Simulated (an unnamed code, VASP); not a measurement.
# AlAs in two plane-wave programs, part 2 of 3

One calculation is typed for both programs; each brings its own data sets and cutoff. How far apart do they land? The cell is taken from a series of VASP runs on this material, whose earlier steps may have relaxed, scaled or displaced it; both programs get it as it stands.

VASP 6.6.1 and the unnamed code.

So far: The starting structure; the unnamed code: elastic constants, LDA.

### Step 3. VASP: elastic constants, LDA

Level of this step: LDA; plane waves and PAW (As, Al) (VASP).

The same cell, functional (in two slightly different forms), mesh and smearing now go to VASP, with its own data sets and cutoff.

Lines of VASP's logs that name or quote its potential files are left out.

File INCAR:

```
SYSTEM = AlAs
PREC = Accurate
ENCUT = 700
EDIFF = 1E-08
NELM = 100
ISMEAR = 0
SIGMA = 0.03
LREAL = .FALSE.
ALGO = Normal
GGA = CA
NBANDS = 10
LORBIT = 11
LWAVE = .FALSE.
LCHARG = .FALSE.
KPAR = 4
IBRION = 6
NFREE = 2
POTIM = 0.015
ISIF = 3
NSW = 1
```

File POSCAR:

```
AlAs
1.0
    0.0000000000      2.8190866333      2.8190866333
    2.8190866333      0.0000000000      2.8190866333
    2.8190866333      2.8190866333      0.0000000000
As Al
1 1
Direct
    0.7500000000      0.7500000000      0.7500000000
    0.0000000000      0.0000000000      0.0000000000
```

File KPOINTS:

```
Automatic mesh
0
Gamma
8 8 8
0 0 0
```

PAW data sets: As and Al (LDA family, release 64).

On the command line:

```sh
> mpirun -np 4 vasp_std
```

Numbers of over 12 decimals in the logs are rounded to 6 here.

What it wrote:

```text
[banner, memory and clock lines left out]
running    4 mpi-ranks, on    1 nodes
 distrk:  each k-point on    1 cores,    4 groups
 distr:  one band on    1 cores,    1 groups

 POSCAR found type information on POSCAR AsAl
 POSCAR found :  2 types and       2 ions
 LDA part: xc-table for (Slater(with rela. corr.)+CA(PZ))
 , standard interpolation
 POSCAR, INCAR and KPOINTS ok, starting setup
 FFT: planning ... GRIDC
 FFT: planning ... GRID_SOFT
 FFT: planning ... GRID
 WAVECAR not read
 entering main loop
       N       E                     dE             d eps       ncg     rms          rms(c)
DAV:   1     0.171188343905E+02    0.17119E+02   -0.36443E+03   588   0.781E+02
DAV:   2    -0.957759417843E+01   -0.26696E+02   -0.25725E+02   742   0.101E+02
DAV:   3    -0.108257218646E+02   -0.12481E+01   -0.12462E+01   764   0.225E+01
DAV:   4    -0.108345864972E+02   -0.88646E-02   -0.88642E-02   676   0.212E+00
DAV:   5    -0.108346800135E+02   -0.93516E-04   -0.93515E-04   680   0.224E-01    0.340E+00
DAV:   6    -0.105756985142E+02    0.25898E+00   -0.42695E-01   622   0.253E+00    0.192E+00
DAV:   7    -0.105179399370E+02    0.57759E-01   -0.19372E-01   708   0.180E+00    0.667E-01
DAV:   8    -0.105143703057E+02    0.35696E-02   -0.13648E-02   626   0.576E-01    0.917E-02
DAV:   9    -0.105143327429E+02    0.37563E-04   -0.74065E-04   656   0.150E-01    0.423E-02
DAV:  10    -0.105143448733E+02   -0.12130E-04   -0.35402E-05   650   0.328E-02    0.106E-02
DAV:  11    -0.105143460335E+02   -0.11602E-05   -0.24357E-06   686   0.927E-03    0.605E-03
DAV:  12    -0.105143457042E+02    0.32935E-06   -0.15090E-06   640   0.501E-03    0.136E-03
DAV:  13    -0.105143457060E+02   -0.17941E-08   -0.42240E-08   670   0.138E-03
   1 F= -.10514346E+02 E0= -.10514346E+02  d E =-.173661E-15
[... from here on, the cycles between the ionic steps are left out ...]
   2 F= -.10510760E+02 E0= -.10510760E+02  d E =-.171711E-23
   3 F= -.10510848E+02 E0= -.10510848E+02  d E =-.251402E-23
   8 F= -.10511874E+02 E0= -.10511874E+02  d E =-.204204E-11
   9 F= -.10511874E+02 E0= -.10511874E+02  d E =-.205040E-11
  10 F= -.10511874E+02 E0= -.10511874E+02  d E =-.204752E-11
  11 F= -.10511874E+02 E0= -.10511874E+02  d E =-.205796E-11
  12 F= -.10511874E+02 E0= -.10511874E+02  d E =-.204915E-11
  13 F= -.10511874E+02 E0= -.10511874E+02  d E =-.204962E-11
  14 F= -.10513289E+02 E0= -.10513289E+02  d E =-.900921E-23
  15 F= -.10513289E+02 E0= -.10513289E+02  d E =-.648928E-23
  16 F= -.10513289E+02 E0= -.10513289E+02  d E =-.648493E-23
 Finite differences progress:
  Degree of freedom:   8/  8
  Displacement:        1/  2
  Total:              15/ 16
 bond charge predicted
       N       E                     dE             d eps       ncg     rms          rms(c)
DAV:   1    -0.105131205006E+02    0.16864E-03   -0.58099E-02  1912   0.150E+00    0.806E-02
DAV:   2    -0.105132914992E+02   -0.17100E-03   -0.17209E-03  2236   0.270E-01    0.470E-02
DAV:   3    -0.105132881888E+02    0.33104E-05   -0.42342E-05  2254   0.454E-02    0.136E-02
DAV:   4    -0.105132892178E+02   -0.10291E-05   -0.36840E-06  2230   0.122E-02    0.322E-03
DAV:   5    -0.105132891447E+02    0.73068E-07   -0.39131E-07  2180   0.378E-03    0.853E-04
DAV:   6    -0.105132891472E+02   -0.24190E-08   -0.87506E-08  2214   0.170E-03
  17 F= -.10513289E+02 E0= -.10513289E+02  d E =-.858840E-23
 Finite differences progress:
  Degree of freedom:   8/  8
  Displacement:        2/  2
  Total:              16/ 16
```

OUTCAR, selected parts (step 3):

```text
ion  position               nearest neighbor table
   1  0.750  0.750  0.750-   2 2.44   2 2.44   2 2.44   2 2.44
   2  0.000  0.000  0.000-   1 2.44   1 2.44   1 2.44   1 2.44

  LATTYP: Found a face centered cubic cell.
 ALAT       =     5.6381732666

 Subroutine GETGRP returns: Found 24 space group operations
 (whereof 24 operations were pure point group operations)

The static configuration has the point symmetry T_d .

 Found     29 irreducible k-points:

   k-points           NKPTS =     29   k-points in BZ     NKDIM =     29   number of bands    NBANDS=     10

   dimension x,y,z NGX =    36 NGY =   36 NGZ =   36
   dimension x,y,z NGXF=    72 NGYF=   72 NGZF=   72

   ENCUT  =  700.0 eV  51.45 Ry    7.17 a.u.   8.60  8.60  8.60*2*pi/ulx,y,z

   NELECT =       8.0000    total number of electrons

 k-points in reciprocal lattice and weights: Automatic mesh
   0.00000000  0.00000000  0.00000000       0.002
   0.12500000  0.00000000  0.00000000       0.016
   0.25000000  0.00000000  0.00000000       0.016
   0.37500000  0.00000000  0.00000000       0.016
   0.50000000  0.00000000  0.00000000       0.008
   0.12500000  0.12500000  0.00000000       0.012
   0.25000000  0.12500000  0.00000000       0.047
   0.37500000  0.12500000  0.00000000       0.047
   0.50000000  0.12500000  0.00000000       0.047
[...]
-0.37500000  0.50000000  0.12500000       0.023
  -0.25000000  0.50000000  0.25000000       0.012

 average (electrostatic) potential at core
       1 -52.8961       2 -74.2586

 E-fermi :   4.1236

 k-point     1 :       0.0000    0.0000    0.0000
  band No.  band energies     occupation
      1      -8.0759      2.00000
      2       3.8440      2.00000
      3       3.8863      2.00000
      4       3.9273      2.00000
      5       5.8643      0.00000
      6       8.1329      0.00000
      7       8.1518      0.00000
      8       8.1721      0.00000
      9      12.5795      0.00000
    ...

 k-point     2 :       0.1250    0.0000    0.0000
  band No.  band energies     occupation
      1      -7.9206      2.00000
      2       2.4081      2.00000
      3       3.7079      2.00000
      4       3.7618      2.00000
      5       6.6302      0.00000
      6       8.4176      0.00000
      7       8.4490      0.00000
      8       8.5491      0.00000
      9      12.2969      0.00000
    ...

 k-point     3 :       0.2500    0.0000    0.0000
  band No.  band energies     occupation
      1      -7.4890      2.00000
      2       0.4288      2.00000
      3       3.3842      2.00000
      4       3.4375      2.00000
      5       6.4470      0.00000
      6       8.7539      0.00000
      7       8.8115      0.00000
      8      10.2787      0.00000
      9      12.1628      0.00000
    ...

  Total       -0.0048262     -0.0020266     -0.0020266      0.0000000      0.1210325      0.0000000
  in kB       -0.1725693     -0.0724650     -0.0724650      0.0000000      4.3277010      0.0000000
  external PRESSURE =      -0.1058331 kB  Pullay stress =       0.0000000 kB

  energy-cutoff  :      700.00
  volume of cell :       44.81
      direct lattice vectors                 reciprocal lattice vectors
     0.000000000  2.819086633  2.819086633    -0.177362410  0.177362410  0.177362410
     2.819086633  0.000000000  2.819086633     0.177362410 -0.177362410  0.177362410
     2.819086633  2.819086633  0.000000000     0.177362410  0.177362410 -0.177362410

 POSITION                                       TOTAL-FORCE (eV/Angst)
 -----------------------------------------------------------------------------------
      4.22863      4.22863      4.22863        -0.140812      0.000000      0.000000
     -0.01500      0.00000      0.00000         0.140812      0.000000      0.000000
 -----------------------------------------------------------------------------------
    total drift:                                0.000042      0.000000     -0.000000

  FREE ENERGIE OF THE ION-ELECTRON SYSTEM (eV)
  ---------------------------------------------------
  free  energy   TOTEN  =       -10.5132891472 eV

  energy  without entropy=      -10.5132891472  energy(sigma->0) =      -10.51328915

  SYMMETRIZED ELASTIC MODULI (kBar)
 Direction    XX          YY          ZZ          XY          YZ          ZX
 --------------------------------------------------------------------------------
 XX        1125.0987    572.1751    572.1751     -0.0000     -0.0000     -0.0000
 YY         572.1751   1125.0987    572.1751     -0.0000      0.0000      0.0000
 ZZ         572.1751    572.1751   1125.0987     -0.0000      0.0000     -0.0000
 XY          -0.0000     -0.0000     -0.0000    785.8836      0.0000      0.0000
 YZ          -0.0000      0.0000      0.0000      0.0000    785.8836      0.0000
 ZX          -0.0000      0.0000     -0.0000      0.0000      0.0000    785.8836
 --------------------------------------------------------------------------------

 Eigenvectors and eigenvalues of the dynamical matrix
 ----------------------------------------------------

   1 f  =   10.755654 THz    67.579766 2PiTHz  358.769993 cm-1    44.481790 meV
             X         Y         Z           dx          dy          dz
      4.228630  4.228630  4.228630     0.000000    0.514585    0.000000
      0.000000  0.000000  0.000000     0.000000   -0.857439    0.000000

   2 f  =   10.755654 THz    67.579766 2PiTHz  358.769993 cm-1    44.481790 meV
             X         Y         Z           dx          dy          dz
      4.228630  4.228630  4.228630    -0.514585    0.000000    0.000000
      0.000000  0.000000  0.000000     0.857439    0.000000    0.000000

   3 f  =   10.755654 THz    67.579766 2PiTHz  358.769993 cm-1    44.481790 meV
             X         Y         Z           dx          dy          dz
      4.228630  4.228630  4.228630     0.000000    0.000000   -0.514585
      0.000000  0.000000  0.000000     0.000000    0.000000    0.857439

   4 f/i=    0.000324 THz     0.002039 2PiTHz    0.010824 cm-1     0.001342 meV
             X         Y         Z           dx          dy          dz
      4.228630  4.228630  4.228630     0.857439    0.000000    0.000000
      0.000000  0.000000  0.000000     0.514585    0.000000    0.000000

   5 f/i=    0.000324 THz     0.002039 2PiTHz    0.010824 cm-1     0.001342 meV
             X         Y         Z           dx          dy          dz
      4.228630  4.228630  4.228630     0.000000   -0.857439    0.000000
      0.000000  0.000000  0.000000     0.000000   -0.514585    0.000000

   6 f/i=    0.000324 THz     0.002039 2PiTHz    0.010824 cm-1     0.001342 meV
             X         Y         Z           dx          dy          dz
      4.228630  4.228630  4.228630     0.000000    0.000000    0.857439
      0.000000  0.000000  0.000000     0.000000    0.000000    0.514585

 ELASTIC MODULI CONTR FROM IONIC RELAXATION (kBar)
 Direction    XX          YY          ZZ          XY          YZ          ZX
 --------------------------------------------------------------------------------
 XX          -0.0000     -0.0000     -0.0000     -0.0000     -0.0000     -0.0000
 YY          -0.0000     -0.0000     -0.0000     -0.0000     -0.0000      0.0000
 ZZ          -0.0000     -0.0000     -0.0000     -0.0000     -0.0000     -0.0000
 XY          -0.0000     -0.0000     -0.0000   -248.8560     -0.0000      0.0000
 YZ          -0.0000     -0.0000     -0.0000     -0.0000   -248.8560      0.0000
 ZX          -0.0000      0.0000     -0.0000      0.0000      0.0000   -248.8560
 --------------------------------------------------------------------------------

 TOTAL ELASTIC MODULI (kBar)
 Direction    XX          YY          ZZ          XY          YZ          ZX
 --------------------------------------------------------------------------------
 XX        1125.0987    572.1751    572.1751     -0.0000     -0.0000     -0.0000
 YY         572.1751   1125.0987    572.1751     -0.0000     -0.0000      0.0000
 ZZ         572.1751    572.1751   1125.0987     -0.0000     -0.0000     -0.0000
 XY          -0.0000     -0.0000     -0.0000    537.0276     -0.0000      0.0000
 YZ          -0.0000     -0.0000     -0.0000     -0.0000    537.0276      0.0000
 ZX          -0.0000      0.0000     -0.0000      0.0000      0.0000    537.0276
 --------------------------------------------------------------------------------

 total charge
# of ion       s       p       d       tot
------------------------------------------
    1        1.202   1.699   0.025   2.925
    2        0.412   0.379   0.000   0.791
--------------------------------------------------
tot          1.614   2.078   0.025   3.716

[... 3 further parts left out ...]
```

CONTCAR:

```
AlAs
   1.00000000000000
     0.0000000000000000    2.8190866333000000    2.8190866333000000
     2.8190866333000000    0.0000000000000000    2.8190866333000000
     2.8190866333000000    2.8190866333000000    0.0000000000000000
  As              Al
     1     1
Direct
     0.7500000000000000    0.7500000000000000    0.7500000000000000
     0.0026604361538264   -0.0026604361538264   -0.0026604361538264
```

### Step 4. Differences

Known differences besides the potentials themselves: the two LDA forms differ slightly; the data sets hold 18 valence electrons in the unnamed code (default PAW (the set named soft_2) files) and 8 in VASP; the cutoff is 420 eV in the unnamed code and 700 eV in VASP; VASP's log shows a relativistic correction to its local exchange, the unnamed code's none. Total energies have different zeros and are not compared.

Compared:

```csv
quantity,unnamed code,VASP,difference
C11 (GPa),111.2,112.5,-1.14 %
C22 (GPa),111.2,112.5,-1.14 %
C33 (GPa),111.2,112.5,-1.14 %
C12 (GPa),55.5,57.2,-3.08 %
C13 (GPa),55.5,57.2,-3.08 %
C23 (GPa),55.5,57.2,-3.08 %
C44 (GPa),53.7,53.7,-0.07 %
C55 (GPa),53.7,53.7,-0.07 %
C66 (GPa),53.7,53.7,-0.07 %
```

### Step 5. The unnamed code: zone-centre phonons, LDA

Second derivatives magnify differences that forces hide, and they need a tight electronic threshold. The cell compared in this pair holds 43.46 Å³, against 44.81 Å³ for the pair before.

The cell is taken from a series of VASP runs on this material, whose earlier steps may have relaxed, scaled or displaced it; both programs get it as it stands.

File input.yaml:

```yaml
crystal:
  lattice:
    - [0.0, 2.7906090637, 2.7906090637]
    - [2.7906090637, 0.0, 2.7906090637]
    - [2.7906090637, 2.7906090637, 0.0]
  atoms:
    - { symbol: As, position: [0.75, 0.75, 0.75] }
    - { symbol: Al, position: [0.0, 0.0, 0.0] }
hamiltonian:
  xc: lda
  pseudopotentials: { kind: paw }
kpoints:
  mp_grid: { grid: [14, 14, 14] }
scf:
  occupations: { method: fixed }
phonons:
  method: dfpt
  qpoints: [[0, 0, 0]]
  dielectric: true
  rigid_motions: translations
```

On the command line:

```sh
> dft run input.yaml --threads 4 --pin off --max-ram 9216MiB --backend cpu --events-out ev --progress --plain --runs-dir out
```

What it wrote:

```text
[...]
Crystal: 2 atoms, lattice volume = 43.464 Å³
Basis set: ecut = 420 eV, 869 PW (Γ), exchange–correlation on 54×54×54 points (8 copies of the dense FFT grid, shifted against one another)
Bands: 13, of which v1, the nominal top of the filled ones, is band 9 counted from 1 (8 counted from 0)
Symmetry: 24 space group operations
k-points: 428 of 2744 (irreducible under 4 space group operations, time reversal used)
[...]
405.15      1             5.2762
  optical modes at Γ + LO–TO along q̂ = [0.0000, 0.0000, 1.0000]:
      ω (cm⁻¹)  modes    IR ((D/Å)²/amu)
        369.23      2            10.5524
        405.15      1             5.2762
--- Phonons (arbitrary-q DFPT): 1 explicit q-point ---
  q = [0, 0, 0] (of the zone-centre solve; hermiticity 3.25e-7, symmetrization 1.25e-13): 0.00 0.00 0.00 369.23 369.23 369.23
  sum rule: each row above includes the acoustic sum rule's correction from the zone centre's row sums; it moved no ω² by more than (1.31 cm⁻¹)²
[key lines of the parts left out:]
SCF converged after 8 iterations
Free energy (F): -5287.484758 eV
Fermi energy:    6.592118 eV
```

Wall time 54 s (4 threads of Arm Neoverse V1, shared host); peak memory 1.1 GiB; 3.3 min of CPU time.

(Part 2 of 3 ends here.)

[Lines on the potential files, build, host, timing and source positions are cut from VASP's logs without a mark.]

[Logs are printed without paths, hosts, clocks, repeated set-up lines and the standing remarks that a program may print on its own settings, such as how far it seeks lower states.]

[Hosts, paths, dates, database ids (printed as entryN), source tags and the programs' standing remarks are cut or masked in the printed files.]
